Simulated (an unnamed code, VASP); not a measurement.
# BP in two plane-wave programs

One calculation is typed for both programs; each brings its own data sets. How far apart do they land? Of the first pair: The structure shown is the start of the unnamed-code relaxation below; VASP solves that cell, so the two are compared at the walk's first step.

Main program and level: unnamed code; plane waves, with VASP 6.6.1 beside it; PBE0.

### 1. The structure

Symmetry: P6_3mc, No. 186, hexagonal system. Conventional cell: a = 3.180 Å, b = 3.180 Å, c = 5.274 Å, α = 90.00°, β = 90.00°, γ = 120.00°. B has 4 P at 1.95 to 1.97 Å nearest. Nearest to P lie 4 B at 1.95 to 1.97 Å. Farther neighbours are not listed.

### 2. The unnamed code: relaxation, PBE0

The unnamed code runs on its default PAW (the set named soft_2) files.

The two programs are compared at the cell with which this relaxation starts, whose forces are those of its first step.

input.yaml

```yaml
crystal:
  lattice:
    - [3.1795290913, 0.0, 0.0]
    - [-1.5897645457, 2.7535529651, 0.0]
    - [0.0, 0.0, 5.2740187649]
  atoms:
    - { symbol: B, position: [0.6666666667, 0.3333333333, 0.5004325751] }
    - { symbol: B, position: [0.3333333333, 0.6666666667, 0.0004325751] }
    - { symbol: P, position: [0.6666666667, 0.3333333333, 0.8745674249] }
    - { symbol: P, position: [0.3333333333, 0.6666666667, 0.3745674249] }
kpoints:
  mp_grid: { grid: [5, 5, 4] }
hamiltonian:
  xc: pbe0
scf:
  occupations: { method: fixed }
output:
  forces: true
  stress: true
  eigenvalues: true
relax:
  adjacent_minimum: "off"
  f_tol: 0.001
  max_steps: 60
  cell: { stress_tol: 0.01 }
```

The run is started by

```bash
> dft run input.yaml --threads 8 --pin off --max-ram 14336MiB --backend cpu --events-out ev --progress --plain --runs-dir out
```

Numbers of over 12 decimals in the logs are rounded to 6 here.

The program printed:

```text
Engine: dft, x86_64-unknown-linux-gnu
Pseudopotentials: kind: paw
Pseudopotential: B, paw, valence charge 3, recommended cutoff 420 eV (normal), B.paw
Pseudopotential: P, paw, valence charge 5, recommended cutoff 420 eV (normal), P.paw
Functional definition: PBE0
  parameter a = 0.25
  parameter kappa = 0.804
  parameter beta = 0.066725
  exchange = (1 - a)*pbe_x(kappa = kappa, mu = beta*pi^2/3) + a*exact_x
  correlation = pbe_c(beta = beta)
davidson cushion auto → on  (no smearing: the cushion is to keep the highest requested band from converging to the state above it; pin scf.eigensolver.cushion to override)
Crystal: 4 atoms, lattice volume = 46.174 Å³
Basis set: ecut = 420 eV, 893 PW (Γ), exchange–correlation on 48×48×72 points (8 copies of the dense FFT grid, shifted against one another)
Bands: 12, of which v1, the nominal top of the filled ones, is band 8 counted from 1 (7 counted from 0)
Symmetry: 12 space group operations
Space group: P63mc (ITA 186), of the structure as read, at distance tolerance 3.6e-5 Å
k-points: 15 of 100 (time reversal used)
Non-local potential: B, projectors of the file, l = 0: 2, l = 1: 2, l = 2: 1
Non-local potential: P, projectors of the file, l = 0: 2, l = 1: 2, l = 2: 2
PAW form: soft (Blöchl's): semilocal exchange-correlation on the pseudo side does not see the compensation charge
PAW frozen core: B, regenerated for the run's functional, and the local potential with it (the file was generated under x = pbe(κ = 0.804, μ = 0.219515), c = pbe(β = 0.066725))
PAW frozen core: P, regenerated for the run's functional, and the local potential with it (the file was generated under x = pbe(κ = 0.804, μ = 0.219515), c = pbe(β = 0.066725))
PAW one-centre angular grid: B, 110 points (default); XC on 64 Gauss nodes
PAW one-centre angular grid: P, 110 points (default); XC on 64 Gauss nodes
Initial density: superposition of atomic densities (neutral atoms: chi_scale 0, normalization atom), corrected by the library's trained network
Initial wavefunctions: pseudopotential atomic-orbital guess
Functional: x = pbe(κ = 0.804, μ = 0.219515), c = pbe(β = 0.066725), warm-up for x = 0.75 pbe(κ = 0.804, μ = 0.219515) + 0.25 exact, c = pbe(β = 0.066725)
SCF iter   1: F=—  HF=-1824.771654 eV  |F-HF|=—  |Δ(HF+E_count)|=         —  Δρ=2.01e-3  dr2=1.03e-3  ethr=1.77e-3  ⟨swp⟩=7.3  Hψ=983  notcnv=0
preconditioner: auto → none  [insulator: Δε(μ)=1.308 eV  Ē_g=10.800 eV  n_scr=8 (ndim 8)  ℏωp=21.9 eV  f_vac=0.000]
SCF iter   2: F=—  HF=-1824.771837 eV  |F-HF|=—  |Δ(HF+E_count)|=   1.83e-4  Δρ=9.03e-4  dr2=1.67e-4  ethr=6.45e-6  ⟨swp⟩=4.1  Hψ=612  notcnv=0  defer=3
SCF iter   3: F=—  HF=-1824.771904 eV  |F-HF|=—  |Δ(HF+E_count)|=   6.70e-5  Δρ=2.49e-4  dr2=1.86e-5  ethr=1.05e-6  ⟨swp⟩=2.5  Hψ=430  notcnv=0
iter 4 solved again at ethr=2.26e-9 eV; its pass at ethr=1.17e-7 eV (dr2=3.62e-7 eV) is discarded
SCF iter   4: F=—  HF=-1824.771906 eV  |F-HF|=—  |Δ(HF+E_count)|=   2.36e-6  Δρ=3.64e-5  dr2=3.38e-7  ethr=2.26e-9  ⟨swp⟩=3.7  Hψ=1005  notcnv=0
SCF iter   5: F=—  HF=-1824.771907 eV  |F-HF|=—  |Δ(HF+E_count)|=   2.88e-7  Δρ=5.41e-6  dr2=1.18e-8  ethr=2.11e-9  ⟨swp⟩=3.0  Hψ=492  notcnv=0
SCF iter   6: F=—  HF=-1824.771907 eV  |F-HF|=—  |Δ(HF+E_count)|=   4.86e-9  Δρ=9.43e-7  dr2=3.58e-10  ethr=7.37e-11  ⟨swp⟩=3.1  Hψ=547  notcnv=0
SCF iter   7: F=—  HF=-1824.771907 eV  |F-HF|=—  |Δ(HF+E_count)|=  7.28e-11  Δρ=2.00e-7  dr2=1.61e-11  ethr=2.24e-12  ⟨swp⟩=3.4  Hψ=547  notcnv=0
SCF iter   8: F=-1824.771907 eV  HF=-1824.771907 eV  |F-HF|=0.00e0  |Δ(HF+E_count)|=  7.73e-12  Δρ=1.57e-8  dr2=8.92e-14  ethr=1.00e-12  ⟨swp⟩=2.1  Hψ=422  notcnv=0
SCF 1 converged in 8 iterations: F = -1824.771907 eV  dr2 = 8.92e-14
  greatest PAW one-centre occupation: 0.774 electrons in one spin orbital (limit 2), on the P atom at site 3 (counted from 0), in its partial waves of l = 0
Initial density: handed on by an earlier stage of this run
Initial wavefunctions: those handed on with the density
Functional: x = 0.75 pbe(κ = 0.804, μ = 0.219515) + 0.25 exact, c = pbe(β = 0.066725)
Frozen-core exchange: fock
iter 1 solved again at ethr=2.50e-5 eV; its pass at ethr=1.00e-1 eV (dr2=3.99e-3 eV) is discarded
SCF iter   1: F=—  HF=-1826.622684 eV  |F-HF|=—  |Δ(HF+E_count)|=         —  Δρ=4.27e-3  dr2=4.67e-3  ethr=2.50e-5  ⟨swp⟩=4.3  Hψ=1092  notcnv=0
preconditioner: auto → none  [insulator: Δε(μ)=2.708 eV  Ē_g=13.199 eV  n_scr=8 (ndim 8)  ℏωp=21.9 eV  f_vac=0.000]
SCF iter   2: F=—  HF=-1826.620806 eV  |F-HF|=—  |Δ(HF+E_count)|=   1.88e-3  Δρ=1.94e-3  dr2=1.55e-3  ethr=2.50e-5  ⟨swp⟩=2.0  Hψ=420  notcnv=0
SCF iter   3: F=—  HF=-1826.627508 eV  |F-HF|=—  |Δ(HF+E_count)|=   6.70e-3  Δρ=7.26e-4  dr2=1.49e-4  ethr=5.05e-6  ⟨swp⟩=3.2  Hψ=588  notcnv=0
[...]
SCF 12 converged in 4 iterations: F = -1826.628133 eV  dr2 = 6.75e-13
  Residual-converged pass: ⟨swp⟩=4.0  Hψ=547  notcnv=0  max |occ|·‖R‖ = 1.0e-8 eV (tolerance 1.0e-8 eV)  dr2=6.80e-13  dr2_onsite=9.79e-15  max |Δocc| = 0.0e0
hybrid outer 2: dexx = +2.860e-10 eV, tail = 5.97e-12 eV, Δε = 3.80e-5 eV (about 8.56e-7 eV left of the loop's levels), ΔF = 1.29e-4 eV/Å (tail 1.39e-5)
relax step   4: F+E_penalty+E_count = -1826.62813272 eV  Δ(F+E_penalty+E_count) = +1.433e-5 eV  max|allowed force component| = 4.739e-3 eV/Å  Δτ_max = 0.0002 Å  P = -0.004 GPa  Ω = 46.333 Å³  energy of the carried Pulay correction = -1.277e-4 eV  (10 SCF iters, accepted)
[...]
relax step   5: F+E_penalty+E_count = -1826.62813482 eV  Δ(F+E_penalty+E_count) = -2.091e-6 eV  max|allowed force component| = 3.666e-5 eV/Å  Δτ_max = 0.0001 Å  P = +0.000 GPa  Ω = 46.332 Å³  energy of the carried Pulay correction = -1.270e-4 eV  (9 SCF iters, accepted)
[...]
relax step   6: F+E_penalty+E_count = -1826.62823641 eV  Δ(F+E_penalty+E_count) = -1.016e-4 eV  max|allowed force component| = 3.089e-5 eV/Å  Δτ_max = 0.0000 Å  P = +0.004 GPa  Ω = 46.332 Å³  stress off target by 6.46e-3 GPa  SCF on the basis re-selected at this cell (its energy is not comparable with the rows above)  (6 SCF iters)
basis re-selected at this cell: Δ(F+E_penalty+E_count) = -1.016e-4 eV, ΔP = +0.004 GPa vs the last step (what re-selecting the basis moved, of the pressure what is left beyond the Pulay correction that the steps carried, after the strain that the cell walked since its last selection, with what the two solves' SCF thresholds leave and, on support functions, any second-order correction that the steps lacked; it is no m [...]
hybrid SCF converged: 2 outer / 6 inner (+0 warm-up), last move |dexx| = 1.18e-12 eV, tail = 2.26e-13 eV
Stability not checked: this state was not tested for a lower state beside it, because the functional holds exact exchange (a hybrid, or Hartree-Fock), whose exchange loop this test does not read (fock_operator; see scf.lower_state_search)
Free energy (F): -1826.628236 eV
Frozen-core exchange: fock
Harris-Foulkes:  -1826.628236 eV  (|F-HF|=4.55e-13)
Internal energy: -1826.628236 eV  (E = F + TS)
E sigma→0 (E₀):  -1826.628236 eV
Fermi energy:    8.938692 eV
--- Per-component energies (eV) ---
  E_band       = 21.920946
  E_kinetic    = 244.105457
  E_local      = -134.240659  (includes V_loc(G=0)·N_el)
  E_nonlocal   = 88.568382
  E_hartree    = 34.612540
  E_xc         = -147.752193
  E_vxc        = -157.029191  (∫ρ·V_xc dr)
  E_exx        = -34.099990  (= α·E_x^exact, valence–valence)
  E_paw        = -1305.758893  (= ΣΔE_a)
  E_vpaw       = -20.508144  (= ΣTr[D̂ρ^β])
  E_aug_tail   = 0.000001  (compensation charges beyond the density's cutoff)
  E_ewald      = -571.894735
  E_core_change = -0.168147  (= ΣΔE_core)
  E_smearing   = -0.000000  (= −TS)
  E_closure    = 0.000000  (closes the sum)
  Σ components = -1826.628236   (vs F -1826.628236, Δ=2.27e-13)
--- Forces (eV/Å), atoms counted from 1 ---
  atom   1  B      0.00000000    -0.00000000     0.00003109
  atom   2  B      0.00000000     0.00000000     0.00003109
  atom   3  P     -0.00000000     0.00000000    -0.00003068
  atom   4  P      0.00000000     0.00000000    -0.00003068
  max |Σ_I F_I| component: 8.32e-7 eV/Å
--- Stress (GPa, compression-positive) ---
        0.006460      -0.000000       0.000000
       -0.000000       0.006460       0.000000
        0.000000       0.000000      -0.001133
  P = ⅓ Tr σ = 0.0039 GPa (0.039 kbar)
--- Band table (eV; the first three rows and the last of 15) ---
  k-point 0: bands = [... 4 lower, 6.5633, 8.5411, 8.9387, 8.9387, 13.2741, 13.2741, 13.8033, 13.8176]
  k-point 1: bands = [... 4 lower, 6.8083, 6.8083, 8.4163, 8.4163, 13.7669, 13.7669, 13.9545, 14.3899]
  k-point 2: bands = [... 4 lower, 7.4959, 7.4959, 7.4959, 7.4959, 14.3145, 14.3145, 14.8024, 14.8024]
  k-point 14: bands = [... 4 lower, 2.7425, 2.7425, 5.6735, 5.6735, 13.4763, 13.4763, 15.6184, 15.6184]
--- Relaxed structure (5 steps of the walk, 5 accepted, 1 SCFs on fresh bases) ---
  F+E_penalty+E_count = -1826.62823641 eV   max|allowed force component| = 3.089e-5 eV/Å   (the final SCF, on the basis selected at the relaxed cell)
  cell:  # Å, volume = 46.3321 Å³
    - [3.185559, 2.8922329023473252e-11, 0]
    - [-1.592779, 2.758775, 0]
    - [-1.2888225353232822e-19, 0, 5.272055]
  atoms:
    - { symbol: B, position: [0.666667, 0.333333, 0.500158] }
    - { symbol: B, position: [0.333333, 0.666667, 0.00015813] }
    - { symbol: P, position: [0.666667, 0.333333, 0.874842] }
    - { symbol: P, position: [0.333333, 0.666667, 0.374842] }
```

The job ended after 17 s (8 threads of Intel Xeon 6975P-C (Granite Rapids), shared host).

### 3. VASP: single point, PBE0, start cell, pair 1

The same cell, functional and mesh now go to VASP, with its own data sets.

Lines of VASP's logs that name or quote its potential files are left out.

The run reads the wave functions of an earlier VASP run, which isn't shown here.

INCAR

```
SYSTEM = BP
PREC = Accurate
ENCUT = 420
EDIFF = 1E-06
NELM = 100
ISMEAR = 0
SIGMA = 0.01
LREAL = .FALSE.
ALGO = Normal
LHFCALC = .TRUE.
AEXX = 0.25
GGA = PE
LASPH = .TRUE.
NBANDS = 14
PRECFOCK = Fast
LORBIT = 11
LWAVE = .FALSE.
LCHARG = .FALSE.
KPAR = 8
ISIF = 2
```

POSCAR

```
BP
1.0
    3.1795290000      0.0000000000      0.0000000000
   -1.5897650000      2.7535530000      0.0000000000
    0.0000000000      0.0000000000      5.2740190000
B P
2 2
Direct
    0.6666668763      0.3333333333      0.5004325923
    0.3333334382      0.6666666667      0.0004324975
    0.6666668763      0.3333333333      0.8745673840
    0.3333334382      0.6666666667      0.3745674788
```

KPOINTS

```
Automatic mesh
0
Gamma
5 5 4
0 0 0
```

Potentials, in the order of the species: B and P (PBE family, release 64).

The run is started by

```bash
> mpirun -np 8 vasp_std
```

The program printed:

```text
[banner, memory and clock lines left out]
running    8 mpi-ranks, on    1 nodes
 distrk:  each k-point on    1 cores,    8 groups
 distr:  one band on    1 cores,    1 groups

 POSCAR found type information on POSCAR B P
 POSCAR found :  2 types and       4 ions
|                                                                             |
|           W    W    AA    RRRRR   N    N  II  N    N   GGGG   !!!           |
|           W    W   A  A   R    R  NN   N  II  NN   N  G    G  !!!           |
|           W    W  A    A  R    R  N N  N  II  N N  N  G       !!!           |
|           W WW W  AAAAAA  RRRRR   N  N N  II  N  N N  G  GGG   !            |
|           WW  WW  A    A  R   R   N   NN  II  N   NN  G    G                |
|           W    W  A    A  R    R  N    N  II  N    N   GGGG   !!!           |
|                                                                             |
|     For optimal performance we recommend to set                             |
|       NCORE = 2 up to number-of-cores-per-socket                            |
|     NCORE specifies how many cores store one orbital (NPAR=cpu/NCORE).      |
|     This setting can greatly improve the performance of VASP for DFT.       |
|     The default, NCORE=1 might be grossly inefficient on modern             |
|     multi-core architectures or massively parallel machines. Do your        |
|     Unfortunately you need to use the default for GW and RPA                |
|     calculations (for HF NCORE is supported but not extensively tested      |
|     yet).                                                                   |
|                                                                             |

 LDA part: xc-table for (Slater+PW92), standard interpolation
 found WAVECAR, reading the header
 POSCAR, INCAR and KPOINTS ok, starting setup
 FFT: planning ... GRIDC
 FFT: planning ... GRID_SOFT
 FFT: planning ... GRID
 reading WAVECAR
 the WAVECAR file was read successfully
 initial charge from wavefunction
 entering main loop
       N       E                     dE             d eps       ncg     rms          rms(c)
DAV:   1    -0.314704390298E+02   -0.31470E+02   -0.40970E-01   426   0.498E+00    0.222E+00
DAV:   2    -0.314764834210E+02   -0.60444E-02   -0.16646E-02   522   0.849E-01    0.157E+00
DAV:   3    -0.314759560845E+02    0.52734E-03   -0.46464E-04   522   0.174E-01    0.909E-01
DAV:   4    -0.314756988476E+02    0.25724E-03   -0.86354E-05   492   0.769E-02    0.515E-01
DAV:   5    -0.314756072882E+02    0.91559E-04   -0.23994E-05   492   0.404E-02    0.288E-01
DAV:   6    -0.314755759236E+02    0.31365E-04   -0.86255E-06   492   0.237E-02    0.160E-01
DAV:   7    -0.314755654205E+02    0.10503E-04   -0.30594E-06   468   0.140E-02    0.891E-02
DAV:   8    -0.314755619292E+02    0.34913E-05   -0.98063E-07   270   0.817E-03    0.500E-02
DAV:   9    -0.314755607856E+02    0.11436E-05   -0.44045E-07   258   0.506E-03    0.275E-02
DAV:  10    -0.314755604250E+02    0.36064E-06   -0.13526E-07   240   0.283E-03
   1 F= -.31475560E+02 E0= -.31475560E+02  d E =-.232472E-79
```

[end of part 1 of 2]

[Lines on the potential files, build, host, timing and source positions are cut from VASP's logs without a mark.]

[Logs are printed without paths, hosts, clocks, repeated set-up lines and the standing remarks that a program may print on its own settings, such as how far it seeks lower states.]

[Hosts, paths, dates, database ids (printed as entryN), source tags and the programs' standing remarks are cut or masked in the printed files.]

[VASP runs that did not converge can be left out without a line of their own.]
